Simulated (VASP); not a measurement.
# GaNi (Pm-3m) in VASP: notebook, part 4 of 8

VASP 6.6.1.

## Step 45: Equation of state, PBE, collinear spin, ferromagnetic start, 12.38 Å³/atom

Contents of INCAR:

```
PREC = Accurate
ENCUT = 460
EDIFF = 1E-6
ISMEAR = 1
SIGMA = 0.05
LREAL = F
LASPH = T
NELM = 100
ALGO = Normal
ISIF = 2
LWAVE = F
LCHARG = F
ISPIN = 2
MAGMOM = 0 1
LORBIT = 11
LMAXMIX = 4
GGA = PE
ADDGRID = F
```

Contents of KPOINTS:

```
regular mesh
0
Gamma
  5 5 5
```

Contents of POSCAR:

```
GaNi
1.0
    2.9145761159      0.0000000000      0.0000000000
    0.0000000000      2.9145761159      0.0000000000
    0.0000000000      0.0000000000      2.9145761159
Ga Ni
1 1
Direct
    0.0000000000      0.0000000000      0.0000000000
    0.5000000000      0.5000000000      0.5000000000
```

Potentials or basis: VASP PAW PBE potentials, release 64 (Ga, Ni).

Command:

```console
$ cat potpaw_PBE.64/Ga/POTCAR potpaw_PBE.64/Ni/POTCAR > POTCAR
$ mpirun -np 1 vasp_std > vasp.out
```

Wall time 12 s (1 thread of AMD EPYC 7R43 (Zen 3), shared host); peak memory 0.1 GiB.

The run converged, but some of its settings lie outside the range that counts as converged, so its numbers aren't taken as properties of the crystal.

What came out:

* Free energy: -9.1271 eV
* Pressure: 1.1 GPa
* Band gap on the k mesh: none (metal or under the smearing width)
* Net moment: -0.07 μB per cell
* Site moments: Ga -0.01; Ni -0.06 μB
* Valence electrons inside the program's atomic spheres: Ga 2.53; Ni 9.36

Caveat: the k mesh is coarse (spacing up to 0.43 Å⁻¹), so the values aren't converged.

## Step 46: Equation of state, PBE, collinear spin, ferromagnetic start, 11.66 Å³/atom

INCAR, as its differences from that of step 45:

```diff
@@ -4,3 +4,3 @@
 ISMEAR = 1
-SIGMA = 0.05
+SIGMA = 0.02
 LREAL = F
```

KPOINTS is that of step 45.

Contents of POSCAR:

```
GaNi
1.0
    2.8568464916      0.0000000000      0.0000000000
    0.0000000000      2.8568464916      0.0000000000
    0.0000000000      0.0000000000      2.8568464916
Ga Ni
1 1
Direct
    0.0000000000      0.0000000000      0.0000000000
    0.5000000000      0.5000000000      0.5000000000
```

Command:

```console
$ cat potpaw_PBE.64/Ga/POTCAR potpaw_PBE.64/Ni/POTCAR > POTCAR
$ mpirun -np 1 vasp_std > vasp.out
```

Run time: 14 s. Hardware: 1 thread of AMD EPYC 7R43 (Zen 3), shared host; peak memory 0.1 GiB.

The run converged, but some of its settings lie outside the range that counts as converged, so its numbers aren't taken as properties of the crystal.

Results:

* Free energy: -9.0693 eV
* Pressure: 12.2 GPa
* Band gap on the k mesh: none (metal or under the smearing width)
* Net moment: -0.06 μB per cell
* Site moments: Ga -0.01; Ni -0.04 μB
* Valence electrons inside the program's atomic spheres: Ga 2.68; Ni 9.46

Caveat: the k mesh is coarse (spacing up to 0.44 Å⁻¹), so the values aren't converged.

## Step 47: Equation of state, PBE, collinear spin, ferromagnetic start, 12.38 Å³/atom

INCAR is that of step 46.

KPOINTS is that of step 46.

Contents of POSCAR:

```
GaNi
1.0
    2.9145761159      0.0000000000      0.0000000000
    0.0000000000      2.9145761159      0.0000000000
    0.0000000000      0.0000000000      2.9145761159
Ga Ni
1 1
Direct
    0.0000000000      0.0000000000      0.0000000000
    0.5000000000      0.5000000000      0.5000000000
```

Command:

```console
$ cat potpaw_PBE.64/Ga/POTCAR potpaw_PBE.64/Ni/POTCAR > POTCAR
$ mpirun -np 1 vasp_std > vasp.out
```

Wall time 14 s (1 thread of AMD EPYC 7R43 (Zen 3), shared host); peak memory 0.09 GiB.

These settings aren't checked as converged: the numbers below hold their error.

Results:

* Free energy: -9.1268 eV
* Pressure: 1.2 GPa
* Band gap on the k mesh: none (metal or under the smearing width)
* Net moment: -0.06 μB per cell
* Site moments: Ga -0.01; Ni -0.05 μB
* Valence electrons inside the program's atomic spheres: Ga 2.53; Ni 9.36

Caveat: the k mesh is coarse (spacing up to 0.43 Å⁻¹), so the values aren't converged.

## Step 48: Equation of state, PBE, collinear spin, ferromagnetic start, 11.66 Å³/atom

INCAR, as its differences from that of step 47:

```diff
@@ -1,2 +1,2 @@
-PREC = Accurate
+PREC = Low
 ENCUT = 460
@@ -4,3 +4,3 @@
 ISMEAR = 1
-SIGMA = 0.02
+SIGMA = 0.15
 LREAL = F
```

KPOINTS is that of step 47.

Contents of POSCAR:

```
GaNi
1.0
    2.8568464916      0.0000000000      0.0000000000
    0.0000000000      2.8568464916      0.0000000000
    0.0000000000      0.0000000000      2.8568464916
Ga Ni
1 1
Direct
    0.0000000000      0.0000000000      0.0000000000
    0.5000000000      0.5000000000      0.5000000000
```

Potentials or basis: VASP PAW PBE potentials, release 64 (Ga, Ni).

Command:

```console
$ cat potpaw_PBE.64/Ga/POTCAR potpaw_PBE.64/Ni/POTCAR > POTCAR
$ mpirun -np 1 vasp_std > vasp.out
```

It took 11 s on 1 thread of AMD EPYC 7R43 (Zen 3), shared host; peak memory 0.07 GiB.

The run converged, but some of its settings lie outside the range that counts as converged, so its numbers aren't taken as properties of the crystal.

Results:

| Quantity | Value |
| --- | --- |
| Free energy | -9.0734 eV |
| Pressure | 12.6 GPa |
| Band gap on the k mesh | none (metal or under the smearing width) |
| Net moment | 0.00 μB per cell |
| Valence electrons inside the program's atomic spheres | Ga 2.68; Ni 9.46 |

Caveat: the k mesh is coarse (spacing up to 0.44 Å⁻¹), so the values aren't converged.

## Step 49: Equation of state, PBE, collinear spin, ferromagnetic start, 12.38 Å³/atom

INCAR is that of step 48.

KPOINTS is that of step 48.

Contents of POSCAR:

```
GaNi
1.0
    2.9145761159      0.0000000000      0.0000000000
    0.0000000000      2.9145761159      0.0000000000
    0.0000000000      0.0000000000      2.9145761159
Ga Ni
1 1
Direct
    0.0000000000      0.0000000000      0.0000000000
    0.5000000000      0.5000000000      0.5000000000
```

Command:

```console
$ cat potpaw_PBE.64/Ga/POTCAR potpaw_PBE.64/Ni/POTCAR > POTCAR
$ mpirun -np 1 vasp_std > vasp.out
```

Run time: 9.2 s. Hardware: 1 thread of AMD EPYC 7R43 (Zen 3), shared host; peak memory 0.07 GiB.

The run converged, but some of its settings lie outside the range that counts as converged, so its numbers aren't taken as properties of the crystal.

Results:

```
Free energy                                           : -9.1347 eV
Pressure                                              : 1.5 GPa
Band gap on the k mesh                                : none (metal or under the smearing width)
Net moment                                            : 0.00 μB per cell
Valence electrons inside the program's atomic spheres : Ga 2.53; Ni 9.36
```

Caveat: the k mesh is coarse (spacing up to 0.43 Å⁻¹), so the values aren't converged.

## Step 50: Equation of state, PBE, collinear spin, ferromagnetic start, 11.66 Å³/atom

INCAR, as its differences from that of step 49:

```diff
@@ -1,2 +1,2 @@
-PREC = Low
+PREC = Normal
 ENCUT = 460
```

KPOINTS is that of step 49.

Contents of POSCAR:

```
GaNi
1.0
    2.8568464916      0.0000000000      0.0000000000
    0.0000000000      2.8568464916      0.0000000000
    0.0000000000      0.0000000000      2.8568464916
Ga Ni
1 1
Direct
    0.0000000000      0.0000000000      0.0000000000
    0.5000000000      0.5000000000      0.5000000000
```

Command:

```console
$ cat potpaw_PBE.64/Ga/POTCAR potpaw_PBE.64/Ni/POTCAR > POTCAR
$ mpirun -np 1 vasp_std > vasp.out
```

Run time: 9.3 s. Hardware: 1 thread of AMD EPYC 7R43 (Zen 3), shared host; peak memory 0.08 GiB.

These settings aren't checked as converged: the numbers below hold their error.

Results:

| Property | Result |
| --- | --- |
| Free energy | -9.0697 eV |
| Pressure | 12.2 GPa |
| Band gap on the k mesh | none (metal or under the smearing width) |
| Net moment | 0.00 μB per cell |
| Valence electrons inside the program's atomic spheres | Ga 2.67; Ni 9.46 |

Caveat: the k mesh is coarse (spacing up to 0.44 Å⁻¹), so the values aren't converged.

## Step 51: Equation of state, PBE, collinear spin, ferromagnetic start, 12.38 Å³/atom

INCAR is that of step 50.

KPOINTS is that of step 50.

Contents of POSCAR:

```
GaNi
1.0
    2.9145761159      0.0000000000      0.0000000000
    0.0000000000      2.9145761159      0.0000000000
    0.0000000000      0.0000000000      2.9145761159
Ga Ni
1 1
Direct
    0.0000000000      0.0000000000      0.0000000000
    0.5000000000      0.5000000000      0.5000000000
```

Potentials or basis: VASP PAW PBE potentials, release 64 (Ga, Ni).

Command:

```console
$ cat potpaw_PBE.64/Ga/POTCAR potpaw_PBE.64/Ni/POTCAR > POTCAR
$ mpirun -np 1 vasp_std > vasp.out
```

Run time: 12 s. Hardware: 1 thread of AMD EPYC 7R43 (Zen 3), shared host; peak memory 0.08 GiB.

The run converged, but some of its settings lie outside the range that counts as converged, so its numbers aren't taken as properties of the crystal.

Results:

```
Free energy                                           : -9.1277 eV
Pressure                                              : 1.2 GPa
Band gap on the k mesh                                : none (metal or under the smearing width)
Net moment                                            : 0.00 μB per cell
Valence electrons inside the program's atomic spheres : Ga 2.53; Ni 9.36
```

Caveat: the k mesh is coarse (spacing up to 0.43 Å⁻¹), so the values aren't converged.

## Step 52: Equation of state, PBE, collinear spin, ferromagnetic start, 11.66 Å³/atom

INCAR, as its differences from that of step 51:

```diff
@@ -1,2 +1,2 @@
-PREC = Normal
+PREC = Accurate
 ENCUT = 460
@@ -5,3 +5,3 @@
 SIGMA = 0.15
-LREAL = F
+LREAL = Auto
 LASPH = T
```

KPOINTS is that of step 51.

Contents of POSCAR:

```
GaNi
1.0
    2.8568464916      0.0000000000      0.0000000000
    0.0000000000      2.8568464916      0.0000000000
    0.0000000000      0.0000000000      2.8568464916
Ga Ni
1 1
Direct
    0.0000000000      0.0000000000      0.0000000000
    0.5000000000      0.5000000000      0.5000000000
```

Command:

```console
$ cat potpaw_PBE.64/Ga/POTCAR potpaw_PBE.64/Ni/POTCAR > POTCAR
$ mpirun -np 1 vasp_std > vasp.out
```

It took 15 s on 1 thread of AMD EPYC 7R43 (Zen 3), shared host; peak memory 0.09 GiB.

These settings aren't checked as converged: the numbers below hold their error.

Results:

- Free energy: -9.0699 eV
- Pressure: 12.1 GPa
- Band gap on the k mesh: none (metal or under the smearing width)
- Net moment: 0.00 μB per cell
- Valence electrons inside the program's atomic spheres: Ga 2.67; Ni 9.46

Caveat: the k mesh is coarse (spacing up to 0.44 Å⁻¹), so the values aren't converged.

## Step 53: Equation of state, PBE, collinear spin, ferromagnetic start, 12.38 Å³/atom

INCAR is that of step 52.

KPOINTS is that of step 52.

Contents of POSCAR:

```
GaNi
1.0
    2.9145761159      0.0000000000      0.0000000000
    0.0000000000      2.9145761159      0.0000000000
    0.0000000000      0.0000000000      2.9145761159
Ga Ni
1 1
Direct
    0.0000000000      0.0000000000      0.0000000000
    0.5000000000      0.5000000000      0.5000000000
```

Command:

```console
$ cat potpaw_PBE.64/Ga/POTCAR potpaw_PBE.64/Ni/POTCAR > POTCAR
$ mpirun -np 1 vasp_std > vasp.out
```

Run time: 16 s. Hardware: 1 thread of AMD EPYC 7R43 (Zen 3), shared host; peak memory 0.09 GiB.

These settings aren't checked as converged: the numbers below hold their error.

What came out:

* Free energy: -9.1276 eV
* Pressure: 1.1 GPa
* Band gap on the k mesh: none (metal or under the smearing width)
* Net moment: 0.00 μB per cell
* Valence electrons inside the program's atomic spheres: Ga 2.53; Ni 9.36

Caveat: the k mesh is coarse (spacing up to 0.43 Å⁻¹), so the values aren't converged.

## Step 54: Equation of state, PBE, collinear spin, ferromagnetic start, 11.66 Å³/atom

INCAR, as its differences from that of step 53:

```diff
@@ -2,6 +2,6 @@
 ENCUT = 460
-EDIFF = 1E-6
+EDIFF = 0.01
 ISMEAR = 1
 SIGMA = 0.15
-LREAL = Auto
+LREAL = F
 LASPH = T
```

KPOINTS is that of step 53.

Contents of POSCAR:

```
GaNi
1.0
    2.8568464916      0.0000000000      0.0000000000
    0.0000000000      2.8568464916      0.0000000000
    0.0000000000      0.0000000000      2.8568464916
Ga Ni
1 1
Direct
    0.0000000000      0.0000000000      0.0000000000
    0.5000000000      0.5000000000      0.5000000000
```

Potentials or basis: VASP PAW PBE potentials, release 64 (Ga, Ni).

Command:

```console
$ cat potpaw_PBE.64/Ga/POTCAR potpaw_PBE.64/Ni/POTCAR > POTCAR
$ mpirun -np 1 vasp_std > vasp.out
```

Run time: 10 s. Hardware: 1 thread of AMD EPYC 7R43 (Zen 3), shared host; peak memory 0.09 GiB.

These settings aren't checked as converged: the numbers below hold their error.

What came out:

| Property | Result |
| --- | --- |
| Free energy | -9.0698 eV |
| Pressure | 13.3 GPa |
| Band gap on the k mesh | none (metal or under the smearing width) |
| Net moment | -0.01 μB per cell |
| Valence electrons inside the program's atomic spheres | Ga 2.68; Ni 9.46 |

Caveat: the k mesh is coarse (spacing up to 0.44 Å⁻¹), so the values aren't converged.

## Step 55: Equation of state, PBE, collinear spin, ferromagnetic start, 12.38 Å³/atom

INCAR is that of step 54.

KPOINTS is that of step 54.

Contents of POSCAR:

```
GaNi
1.0
    2.9145761159      0.0000000000      0.0000000000
    0.0000000000      2.9145761159      0.0000000000
    0.0000000000      0.0000000000      2.9145761159
Ga Ni
1 1
Direct
    0.0000000000      0.0000000000      0.0000000000
    0.5000000000      0.5000000000      0.5000000000
```

Command:

```console
$ cat potpaw_PBE.64/Ga/POTCAR potpaw_PBE.64/Ni/POTCAR > POTCAR
$ mpirun -np 1 vasp_std > vasp.out
```

Run time: 12 s. Hardware: 1 thread of AMD EPYC 7R43 (Zen 3), shared host; peak memory 0.1 GiB.

These settings aren't checked as converged: the numbers below hold their error.

Results:

- Free energy: -9.1277 eV
- Pressure: 2.5 GPa
- Band gap on the k mesh: none (metal or under the smearing width)
- Net moment: -0.02 μB per cell
- Valence electrons inside the program's atomic spheres: Ga 2.53; Ni 9.36

Caveat: the k mesh is coarse (spacing up to 0.43 Å⁻¹), so the values aren't converged.

## Step 56: Equation of state, PBE, collinear spin, ferromagnetic start, 11.66 Å³/atom

INCAR, as its differences from that of step 55:

```diff
@@ -2,3 +2,3 @@
 ENCUT = 460
-EDIFF = 0.01
+EDIFF = 0.001
 ISMEAR = 1
```

KPOINTS is that of step 55.

Contents of POSCAR:

```
GaNi
1.0
    2.8568464916      0.0000000000      0.0000000000
    0.0000000000      2.8568464916      0.0000000000
    0.0000000000      0.0000000000      2.8568464916
Ga Ni
1 1
Direct
    0.0000000000      0.0000000000      0.0000000000
    0.5000000000      0.5000000000      0.5000000000
```

Command:

```console
$ cat potpaw_PBE.64/Ga/POTCAR potpaw_PBE.64/Ni/POTCAR > POTCAR
$ mpirun -np 1 vasp_std > vasp.out
```

Wall time 12 s (1 thread of AMD EPYC 7R43 (Zen 3), shared host); peak memory 0.09 GiB.

The run converged, but some of its settings lie outside the range that counts as converged, so its numbers aren't taken as properties of the crystal.

What came out:

```yaml
Free_energy: -9.0698 eV
Pressure: 13.5 GPa
Band_gap_on_the_k_mesh: none (metal or under the smearing width)
Net_moment: -0.01 μB per cell
Valence_electrons_inside_the_program's_atomic_spheres: Ga 2.68; Ni 9.46
```

Caveat: the k mesh is coarse (spacing up to 0.44 Å⁻¹), so the values aren't converged.

## Step 57: Equation of state, PBE, collinear spin, ferromagnetic start, 12.38 Å³/atom

INCAR is that of step 56.

KPOINTS is that of step 56.

Contents of POSCAR:

```
GaNi
1.0
    2.9145761159      0.0000000000      0.0000000000
    0.0000000000      2.9145761159      0.0000000000
    0.0000000000      0.0000000000      2.9145761159
Ga Ni
1 1
Direct
    0.0000000000      0.0000000000      0.0000000000
    0.5000000000      0.5000000000      0.5000000000
```

Potentials or basis: VASP PAW PBE potentials, release 64 (Ga, Ni).

Command:

```console
$ cat potpaw_PBE.64/Ga/POTCAR potpaw_PBE.64/Ni/POTCAR > POTCAR
$ mpirun -np 1 vasp_std > vasp.out
```

It took 8.2 s on 1 thread of AMD EPYC 7R43 (Zen 3), shared host; peak memory 0.09 GiB.

These settings aren't checked as converged: the numbers below hold their error.

Results:

* Free energy: -9.1277 eV
* Pressure: 2.5 GPa
* Band gap on the k mesh: none (metal or under the smearing width)
* Net moment: -0.02 μB per cell
* Valence electrons inside the program's atomic spheres: Ga 2.53; Ni 9.36

Caveat: the k mesh is coarse (spacing up to 0.43 Å⁻¹), so the values aren't converged.

## Step 58: Equation of state, PBE, collinear spin, ferromagnetic start, 11.66 Å³/atom

INCAR, as its differences from that of step 57:

```diff
@@ -2,3 +2,3 @@
 ENCUT = 460
-EDIFF = 0.001
+EDIFF = 1E-4
 ISMEAR = 1
```

KPOINTS is that of step 57.

Contents of POSCAR:

```
GaNi
1.0
    2.8568464916      0.0000000000      0.0000000000
    0.0000000000      2.8568464916      0.0000000000
    0.0000000000      0.0000000000      2.8568464916
Ga Ni
1 1
Direct
    0.0000000000      0.0000000000      0.0000000000
    0.5000000000      0.5000000000      0.5000000000
```

Command:

```console
$ cat potpaw_PBE.64/Ga/POTCAR potpaw_PBE.64/Ni/POTCAR > POTCAR
$ mpirun -np 1 vasp_std > vasp.out
```

Run time: 8.3 s. Hardware: 1 thread of AMD EPYC 7R43 (Zen 3), shared host; peak memory 0.09 GiB.

The run converged, but some of its settings lie outside the range that counts as converged, so its numbers aren't taken as properties of the crystal.

Results:

| Quantity | Value |
| --- | --- |
| Free energy | -9.0697 eV |
| Pressure | 11.7 GPa |
| Band gap on the k mesh | none (metal or under the smearing width) |
| Net moment | 0.00 μB per cell |
| Valence electrons inside the program's atomic spheres | Ga 2.68; Ni 9.46 |

Caveat: the k mesh is coarse (spacing up to 0.44 Å⁻¹), so the values aren't converged.

## Step 59: Equation of state, PBE, collinear spin, ferromagnetic start, 12.38 Å³/atom

INCAR is that of step 58.

KPOINTS is that of step 58.

Contents of POSCAR:

```
GaNi
1.0
    2.9145761159      0.0000000000      0.0000000000
    0.0000000000      2.9145761159      0.0000000000
    0.0000000000      0.0000000000      2.9145761159
Ga Ni
1 1
Direct
    0.0000000000      0.0000000000      0.0000000000
    0.5000000000      0.5000000000      0.5000000000
```

Command:

```console
$ cat potpaw_PBE.64/Ga/POTCAR potpaw_PBE.64/Ni/POTCAR > POTCAR
$ mpirun -np 1 vasp_std > vasp.out
```

Run time: 8.7 s. Hardware: 1 thread of AMD EPYC 7R43 (Zen 3), shared host; peak memory 0.1 GiB.

These settings aren't checked as converged: the numbers below hold their error.

What came out:

| Quantity | Value |
| --- | --- |
| Free energy | -9.1277 eV |
| Pressure | 0.5 GPa |
| Band gap on the k mesh | none (metal or under the smearing width) |
| Net moment | 0.00 μB per cell |
| Valence electrons inside the program's atomic spheres | Ga 2.53; Ni 9.36 |

Caveat: the k mesh is coarse (spacing up to 0.43 Å⁻¹), so the values aren't converged.

## Step 60: Equation of state, PBE, collinear spin, ferromagnetic start, 11.66 Å³/atom

INCAR, as its differences from that of step 59:

```diff
@@ -2,3 +2,3 @@
 ENCUT = 460
-EDIFF = 1E-4
+EDIFF = 1E-5
 ISMEAR = 1
```

KPOINTS is that of step 59.

Contents of POSCAR:

```
GaNi
1.0
    2.8568464916      0.0000000000      0.0000000000
    0.0000000000      2.8568464916      0.0000000000
    0.0000000000      0.0000000000      2.8568464916
Ga Ni
1 1
Direct
    0.0000000000      0.0000000000      0.0000000000
    0.5000000000      0.5000000000      0.5000000000
```

Potentials or basis: VASP PAW PBE potentials, release 64 (Ga, Ni).

Command:

```console
$ cat potpaw_PBE.64/Ga/POTCAR potpaw_PBE.64/Ni/POTCAR > POTCAR
$ mpirun -np 1 vasp_std > vasp.out
```

Wall time 12 s (1 thread of AMD EPYC 7R43 (Zen 3), shared host); peak memory 0.09 GiB.

These settings aren't checked as converged: the numbers below hold their error.

Results:

| Item | Value |
| --- | --- |
| Free energy | -9.0697 eV |
| Pressure | 12.4 GPa |
| Band gap on the k mesh | none (metal or under the smearing width) |
| Net moment | 0.00 μB per cell |
| Valence electrons inside the program's atomic spheres | Ga 2.67; Ni 9.46 |

Caveat: the k mesh is coarse (spacing up to 0.44 Å⁻¹), so the values aren't converged.

## Step 61: Equation of state, PBE, collinear spin, ferromagnetic start, 12.38 Å³/atom

INCAR is that of step 60.

KPOINTS is that of step 60.

Contents of POSCAR:

```
GaNi
1.0
    2.9145761159      0.0000000000      0.0000000000
    0.0000000000      2.9145761159      0.0000000000
    0.0000000000      0.0000000000      2.9145761159
Ga Ni
1 1
Direct
    0.0000000000      0.0000000000      0.0000000000
    0.5000000000      0.5000000000      0.5000000000
```

Command:

```console
$ cat potpaw_PBE.64/Ga/POTCAR potpaw_PBE.64/Ni/POTCAR > POTCAR
$ mpirun -np 1 vasp_std > vasp.out
```

Wall time 16 s (1 thread of AMD EPYC 7R43 (Zen 3), shared host); peak memory 0.1 GiB.

These settings aren't checked as converged: the numbers below hold their error.

What came out:

* Free energy: -9.1277 eV
* Pressure: 1.4 GPa
* Band gap on the k mesh: none (metal or under the smearing width)
* Net moment: 0.00 μB per cell
* Valence electrons inside the program's atomic spheres: Ga 2.53; Ni 9.36

Caveat: the k mesh is coarse (spacing up to 0.43 Å⁻¹), so the values aren't converged.

(Continued in part 5 of 8.)
